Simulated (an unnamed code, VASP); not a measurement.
# InTe in two plane-wave programs

Wanted: the spread between two codes on one cell, functional and k mesh. The cell is taken from a series of runs on this material, whose earlier steps may have relaxed, scaled, displaced or heated it; both programs get it as it stands.

Method: plane waves, with VASP 6.6.1 beside it; PBEsol with D3(BJ), in the unnamed code.

**1. The starting structure**

The structure is tetragonal, space group I4/mcm (No. 140). Conventional cell: a = 8.022 Å, b = 8.022 Å, c = 7.007 Å, α = 90.00°, β = 90.00°, γ = 90.00°. In has 8 Te at 3.39 Å and 2 In at 3.50 Å nearest. Nearest to In lie 4 Te at 2.82 Å. Te has 6 In at 2.82 to 3.39 Å nearest. Farther neighbours and most contacts between anions are not listed.

**2. VASP: relaxation of cell and atoms, PBEsol with D3(BJ)**

The relaxed volume is the usual yardstick between codes: in a stiff, nearly cubic crystal its relative difference is about their pressure difference at one cell divided by the bulk modulus.

Lines of VASP's logs that name or quote its potential files are left out.

INCAR

```
SYSTEM = InTe
PREC = Accurate
ENCUT = 500
EDIFF = 1E-07
NELM = 120
ISMEAR = 0
SIGMA = 0.1
LREAL = .FALSE.
ALGO = Normal
GGA = PS
IVDW = 12
NBANDS = 47
LORBIT = 11
LWAVE = .FALSE.
LCHARG = .FALSE.
ISIF = 3
IBRION = 2
NSW = 80
EDIFFG = -0.005
LASPH = .TRUE.
GGA_COMPAT = .FALSE.
NELMIN = 4
KPAR = 2
```

POSCAR

```
InTe
1.0
   -4.0109608608      4.0109608608      3.5037321229
    4.0109608608     -4.0109608608      3.5037321229
    4.0109608608      4.0109608608     -3.5037321229
In Te
4 4
Direct
    0.7500000000      0.7500000000      0.0000000000
    0.2500000000      0.2500000000      0.0000000000
    0.2500000000      0.7500000000      0.5000000000
    0.7500000000      0.2500000000      0.5000000000
    0.6952795933      0.1952795933      0.8905591865
    0.1952795933      0.3047204067      0.5000000000
    0.8047204067      0.6952795933      0.5000000000
    0.3047204067      0.8047204067      0.1094408135
```

KPOINTS

```
Automatic mesh
0
Gamma
8 8 8
0 0 0
```

PAW data sets: In_d and Te (PBE family, release 64).

The run is started by

```console
$ mpirun -np 2 vasp_std
```

Numbers of over 12 decimals in the logs are rounded to 6 here.

Output:

```text
[banner, memory and clock lines left out]
running    2 mpi-ranks, on    1 nodes
 distrk:  each k-point on    1 cores,    2 groups
 distr:  one band on    1 cores,    1 groups

 POSCAR found type information on POSCAR InTe
 POSCAR found :  2 types and       8 ions
|                                                                             |
|               ----> ADVICE to this user running VASP <----                  |
|                                                                             |
|     You enforced a specific xc type in the INCAR file but a different       |
|     [... a line on the potential file left out ...]
|     I HOPE YOU KNOW WHAT YOU ARE DOING!                                     |
|                                                                             |

 LDA part: xc-table for (Slater+PW92), standard interpolation
 POSCAR, INCAR and KPOINTS ok, starting setup
 FFT: planning ... GRIDC
 FFT: planning ... GRID_SOFT
 FFT: planning ... GRID
 WAVECAR not read
 entering main loop
       N       E                     dE             d eps       ncg     rms          rms(c)
DAV:   1     0.723142019325E+03    0.72314E+03   -0.32412E+04  5546   0.175E+03
DAV:   2     0.701023567161E+02   -0.65304E+03   -0.63717E+03  5568   0.458E+02
DAV:   3    -0.227037293862E+02   -0.92806E+02   -0.89554E+02  6673   0.184E+02
DAV:   4    -0.280753007531E+02   -0.53716E+01   -0.53369E+01  6804   0.427E+01
DAV:   5    -0.283254056189E+02   -0.25010E+00   -0.25002E+00  8046   0.866E+00    0.121E+01
DAV:   6    -0.279947583597E+02    0.33065E+00   -0.65485E-01  7741   0.963E+00    0.766E+00
DAV:   7    -0.279591632198E+02    0.35595E-01   -0.43530E-01  7886   0.467E+00    0.952E-01
DAV:   8    -0.279497386268E+02    0.94246E-02   -0.76153E-02  7689   0.259E+00    0.854E-01
DAV:   9    -0.279496922189E+02    0.46408E-04   -0.69162E-03  7367   0.366E-01    0.266E-01
DAV:  10    -0.279496589564E+02    0.33262E-04   -0.38676E-04  7959   0.133E-01    0.155E-01
DAV:  11    -0.279496676345E+02   -0.86780E-05   -0.72583E-05  7458   0.830E-02    0.276E-02
DAV:  12    -0.279496640679E+02    0.35666E-05   -0.20087E-05  7869   0.547E-02    0.173E-02
DAV:  13    -0.279496633299E+02    0.73792E-06   -0.21940E-06  7674   0.956E-03    0.535E-03
DAV:  14    -0.279496632818E+02    0.48094E-07   -0.66491E-07  6499   0.360E-03
   1 F= -.31212002E+02 E0= -.31207867E+02  d E =-.312120E+02
[...]
2 F= -.31212066E+02 E0= -.31207913E+02  d E =-.639786E-04
[...]
3 F= -.31212072E+02 E0= -.31207908E+02  d E =-.702072E-04
[...]
4 F= -.31212115E+02 E0= -.31207934E+02  d E =-.435086E-04
 trial-energy change:   -0.000044  1 .order   -0.000044   -0.000054   -0.000034
 step:   1.9717(harm=  1.9717)  dis= 0.00166  next Energy=   -31.212144 (dE=-0.725E-04)
 bond charge predicted
       N       E                     dE             d eps       ncg     rms          rms(c)
DAV:   1    -0.279480830853E+02    0.25180E-02   -0.18811E-02  6958   0.137E+00    0.137E-01
DAV:   2    -0.279476333112E+02    0.44977E-03   -0.13136E-03  7768   0.417E-01    0.533E-02
DAV:   3    -0.279475531352E+02    0.80176E-04   -0.28246E-04  7949   0.181E-01    0.173E-02
DAV:   4    -0.279475540500E+02   -0.91484E-06   -0.13632E-05  6283   0.226E-02    0.152E-02
DAV:   5    -0.279475546681E+02   -0.61816E-06   -0.83824E-07  6832   0.549E-03    0.119E-02
DAV:   6    -0.279475560864E+02   -0.14183E-05   -0.75399E-07  6013   0.565E-03    0.314E-03
DAV:   7    -0.279475562153E+02   -0.12884E-06   -0.13540E-07  3789   0.333E-03    0.153E-03
DAV:   8    -0.279475561978E+02    0.17499E-07   -0.31637E-08  3333   0.112E-03
   5 F= -.31212125E+02 E0= -.31207914E+02  d E =-.525905E-04
 curvature:  -2.02 expect dE=-0.292E-04 dE for cont linesearch -0.341E-07
 trial: gam=-0.02478 g(F)=  0.158E-06 g(S)=  0.143E-04 ort = 0.159E-05 (trialstep = 0.981E+00)
 search vector abs. value=  0.145E-04
 reached required accuracy - stopping structural energy minimisation
```

From OUTCAR (step 2):

```text
ion  position               nearest neighbor table
   1  0.750  0.750  0.000-   8 3.39   5 3.39   7 3.39   7 3.39   6 3.39   6 3.39   8 3.39   5 3.39
                             2 3.50   2 3.50   4 4.01   3 4.01   4 4.01   3 4.01
   2  0.250  0.250  0.000-   8 3.39   5 3.39   6 3.39   6 3.39   7 3.39   7 3.39   8 3.39   5 3.39
                             1 3.50   1 3.50   3 4.01   4 4.01   4 4.01   3 4.01
   3  0.250  0.750  0.500-   8 2.82   5 2.82   7 2.82   6 2.82   4 3.50   4 3.50   1 4.01   2 4.01
                             1 4.01   2 4.01
   4  0.750  0.250  0.500-   5 2.82   8 2.82   7 2.82   6 2.82   3 3.50   3 3.50   1 4.01   1 4.01
                             2 4.01   2 4.01
   5  0.695  0.195  0.891-   4 2.82   3 2.82   2 3.39   1 3.39   1 3.39   2 3.39
   6  0.195  0.305  0.500-   3 2.82   4 2.82   1 3.39   2 3.39   2 3.39   1 3.39
   7  0.805  0.695  0.500-   3 2.82   4 2.82   2 3.39   1 3.39   1 3.39   2 3.39
   8  0.305  0.805  0.109-   3 2.82   4 2.82   2 3.39   1 3.39   1 3.39   2 3.39

  LATTYP: Found a body centered tetragonal cell.
 ALAT       =     8.0219217216
 C/A-ratio  =     0.8735393449

 Subroutine GETGRP returns: Found 16 space group operations
 (whereof  8 operations were pure point group operations)

The static configuration has the point symmetry C_4h.
 The point group associated with its full space group is D_4h.

 Found     59 irreducible k-points:

   k-points           NKPTS =     59   k-points in BZ     NKDIM =     59   number of bands    NBANDS=     47

   dimension x,y,z NGX =    50 NGY =   50 NGZ =   50
   dimension x,y,z NGXF=   100 NGYF=  100 NGZF=  100

   ENCUT  =  500.0 eV  36.75 Ry    6.06 a.u.  12.16 12.16 12.16*2*pi/ulx,y,z

   NELECT =      76.0000    total number of electrons

 k-points in reciprocal lattice and weights: Automatic mesh
   0.00000000  0.00000000  0.00000000       0.002
   0.12500000  0.00000000 -0.00000000       0.016
   0.25000000  0.00000000 -0.00000000       0.016
   0.37500000  0.00000000 -0.00000000       0.016
   0.50000000  0.00000000 -0.00000000       0.008
   0.12500000  0.12500000 -0.00000000       0.016
   0.25000000  0.12500000 -0.00000000       0.031
   0.37500000  0.12500000 -0.00000000       0.031
   0.50000000  0.12500000 -0.00000000       0.031
[...]
-0.37500000 -0.37500000  0.37500000       0.004
   0.50000000  0.50000000  0.50000000       0.002

 Edisp (eV)   -3.26151

 average (electrostatic) potential at core
       1 -93.5896       2 -93.5896       3 -94.2201       4 -94.2201       5 -87.0981
       6 -87.0981       7 -87.0981       8 -87.0981

 E-fermi :   7.4060

 k-point     1 :       0.0000    0.0000    0.0000
  band No.  band energies     occupation
    ...
     34       3.7143      2.00000
     35       5.4323      2.00000
     36       5.4323      2.00000
     37       6.3436      2.00000
     38       6.3994      2.00000
     39       8.4602      0.00000
     40       9.4189      0.00000
     41      10.7604      0.00000
     42      11.0540      0.00000
     43      11.0540      0.00000
    ...

 k-point     2 :       0.1250    0.0000   -0.0000
  band No.  band energies     occupation
    ...
     34       4.3114      2.00000
     35       5.4719      2.00000
     36       5.4963      2.00000
     37       6.1162      2.00000
     38       6.4382      2.00000
     39       8.5688      0.00000
     40       9.0370      0.00000
     41      10.4195      0.00000
     42      10.6485      0.00000
     43      10.8992      0.00000
    ...

 k-point     3 :       0.2500    0.0000   -0.0000
  band No.  band energies     occupation
    ...
     34       5.1441      2.00000
     35       5.3563      2.00000
     36       5.5817      2.00000
     37       6.0434      2.00000
     38       6.3372      2.00000
     39       8.1565      0.00000
     40       8.8060      0.00000
     41       9.5428      0.00000
     42      10.0499      0.00000
     43      10.1943      0.00000
    ...

 Edisp (eV)   -3.26457

  Total      -0.03224    -0.03224     0.01726     0.00000     0.00000     0.00000
  in kB      -0.22922    -0.22922     0.12270     0.00000     0.00000     0.00000
  external pressure =       -0.11 kB  Pullay stress =        0.00 kB

  energy-cutoff  :      500.00
  volume of cell :      225.32
      direct lattice vectors                 reciprocal lattice vectors
    -4.010840030  4.010840030  3.501618264     0.000000000  0.124662165  0.142791122
     4.010840030 -4.010840030  3.501618264     0.124662165  0.000000000  0.142791122
     4.010840030  4.010840030 -3.501618264     0.124662165  0.124662165  0.000000000

 POSITION                                       TOTAL-FORCE (eV/Angst)
 -----------------------------------------------------------------------------------
      0.00000      0.00000      5.25243        -0.000000      0.000000      0.000000
      0.00000      0.00000      1.75081        -0.000000      0.000000      0.000000
      4.01084      0.00000      1.75081        -0.000000      0.000000      0.000000
      0.00000      4.01084      1.75081         0.000000      0.000000      0.000000
      1.56928      5.58012      0.00000        -0.000640     -0.000640      0.000000
      2.44156      1.56928      0.00000         0.000640     -0.000640      0.000000
      1.56928      2.44156      3.50162        -0.000640      0.000640     -0.000000
      2.44156     -1.56928      3.50162         0.000640      0.000640     -0.000000
 -----------------------------------------------------------------------------------
    total drift:                               -0.000000      0.000000     -0.000000

  FREE ENERGIE OF THE ION-ELECTRON SYSTEM (eV)
  ---------------------------------------------------
  free  energy   TOTEN  =       -31.2121245702 eV

  energy  without entropy=      -31.2037037779  energy(sigma->0) =      -31.20791417

 reached required accuracy - stopping structural energy minimisation

 total charge
# of ion       s       p       d       tot
------------------------------------------
    1        1.116   0.300   9.858  11.274
    2        1.116   0.300   9.858  11.274
    3        0.882   0.635   9.891  11.409
    4        0.882   0.635   9.891  11.409
    5        1.393   1.957   0.033   3.383
    6        1.393   1.957   0.033   3.383
    7        1.393   1.957   0.033   3.383
    8        1.393   1.957   0.033   3.383
--------------------------------------------------
tot          9.568   9.699  39.630  58.897

[... 3 further parts left out ...]
```

CONTCAR:

```
InTe
   1.00000000000000
    -4.0108400302943590    4.0108400302943590    3.5016182638709159
     4.0108400302943590   -4.0108400302943590    3.5016182638709159
     4.0108400302943590    4.0108400302943590   -3.5016182638709159
  In              Te
     4     4
Direct
     0.7500000000000000    0.7500000000000000    0.0000000000000000
     0.2500000000000000    0.2500000000000000    0.0000000000000000
     0.2500000000000000    0.7500000000000000    0.5000000000000000
     0.7500000000000000    0.2500000000000000    0.5000000000000000
     0.6956302711288372    0.1956302711288372    0.8912605421576725
     0.1956302711288372    0.3043697288711629    0.5000000000000000
     0.8043697288711628    0.6956302711288372    0.5000000000000000
     0.3043697288711629    0.8043697288711628    0.1087394578423275
```

The run keeps the 16 symmetry operations of its start, so it cannot find a distortion of lower symmetry.

**3. The unnamed code: relaxation of cell and atoms, PBEsol with D3(BJ)**

The unnamed code runs on its default PAW (the set named soft_2) files.

The same cell, functional, mesh and smearing now go to the unnamed code, which takes its cutoff from its data sets.

input.yaml

```yaml
crystal:
  lattice:
    - [-4.0109608608, 4.0109608608, 3.5037321229]
    - [4.0109608608, -4.0109608608, 3.5037321229]
    - [4.0109608608, 4.0109608608, -3.5037321229]
  atoms:
    - { symbol: In, position: [0.75, 0.75, 0.0] }
    - { symbol: In, position: [0.25, 0.25, 0.0] }
    - { symbol: In, position: [0.25, 0.75, 0.5] }
    - { symbol: In, position: [0.75, 0.25, 0.5] }
    - { symbol: Te, position: [0.6952795933, 0.1952795933, 0.8905591865] }
    - { symbol: Te, position: [0.1952795933, 0.3047204067, 0.5] }
    - { symbol: Te, position: [0.8047204067, 0.6952795933, 0.5] }
    - { symbol: Te, position: [0.3047204067, 0.8047204067, 0.1094408135] }
kpoints:
  mp_grid: { grid: [8, 8, 8] }
hamiltonian:
  xc: pbesol
  dispersion: d3bj
scf:
  occupations: { method: gaussian, width: 0.1 }
output:
  forces: true
  stress: true
  eigenvalues: true
relax:
  adjacent_minimum: "off"
  f_tol: 0.005
  max_steps: 80
  cell: { stress_tol: 0.05 }
```

The run is started by

```console
$ dft run input.yaml --threads 16 --pin off --max-ram 61440MiB --backend cuda --events-out ev --progress --plain --runs-dir out --max-vram 78GiB
```

Output:

```text
Engine: dft, aarch64-unknown-linux-gnu
Pseudopotentials: kind: paw
Pseudopotential: In, paw, valence charge 13, recommended cutoff 420 eV (normal), In.paw
Pseudopotential: Te, paw, valence charge 16, recommended cutoff 420 eV (normal), Te.paw
Functional definition: PBEsol
  exchange = pbesol_x
  correlation = pbesol_c
device memory: the entry about to start is reckoned to put 9.8 GiB on a device that reports 163.2 GiB free (of which the cap on the GPU budget leaves the run 78.0 GiB)
GPU FFT provider: cuFFT
GPU libraries: cuBLAS 13.8.1, cuFFT 12.4.0, cuSOLVER 12.3.2
GPU matrix products: emulated (plane waves: as basis.precision tells), large ones in fixed point in workspaces of 1.00 GiB
Crystal: 8 atoms, lattice volume = 225.469 Å³
Basis set: ecut = 420 eV, 4367 PW (Γ), exchange–correlation on 90×90×90 points (8 copies of the dense FFT grid, shifted against one another)
[...]
k-points: 59 of 512
[...]
- { symbol: In, position: [0.250000, 0.250000, 0.0] }
    - { symbol: In, position: [0.25, 0.750000, 0.500000] }
    - { symbol: In, position: [0.750000, 0.25, 0.500000] }
    - { symbol: Te, position: [0.695279593275, 0.195280, 0.89055918655] }
    - { symbol: Te, position: [0.195280, 0.304720406725, 0.5] }
    - { symbol: Te, position: [0.804720, 0.695280, 0.5] }
    - { symbol: Te, position: [0.304720, 0.804720406725, 0.109441] }
```

Wall time 2.9 s (1 × NVIDIA GB200 (shared by up to 2 runs) with 16 threads of Arm Neoverse V2, shared host); peak memory 1.1 GiB.

**4. Comparison**

Known differences besides the potentials themselves: the data sets hold 116 valence electrons in the unnamed code (on its default PAW (the set named soft_2) files) and 76 in VASP; the cutoff is 420 eV in the unnamed code and 500 eV in VASP; the unnamed code makes its cores anew for this functional, VASP keeps those of its PBE data sets. Total energies have different zeros and are not compared.

The two programs side by side:

```csv
quantity,unnamed code,VASP,difference
volume (Å³),225.47,225.32,+0.07 %
"edge a after relaxation, in the typed setting (Å)",6.667,6.666,+0.02 %
```

**5. Outcome**

- difference in volume (relaxation of cell and atoms, PBEsol with D3(BJ)): 0.066 %

In words: The difference in volume is 0.066 % (relaxation of cell and atoms, PBEsol with D3(BJ)), within the 1.2 % picked in this series as the mark of a large difference, as far as the stopping tolerances let one tell. The data sets hold unlike numbers of valence electrons (116 in the unnamed code and 76 in VASP), so part of the differences may come from the potentials. How closely two codes agree says nothing of how well the functional describes the real material.

[Lines on the potential files, build, host, timing and source positions are cut from VASP's logs without a mark.]

[Logs are printed without paths, hosts, clocks, repeated set-up lines and the standing remarks that a program may print on its own settings, such as how far it seeks lower states.]

[Hosts, paths, dates, database ids (printed as entryN), source tags and the programs' standing remarks are cut or masked in the printed files.]

[VASP runs that did not converge can be left out without a line of their own.]
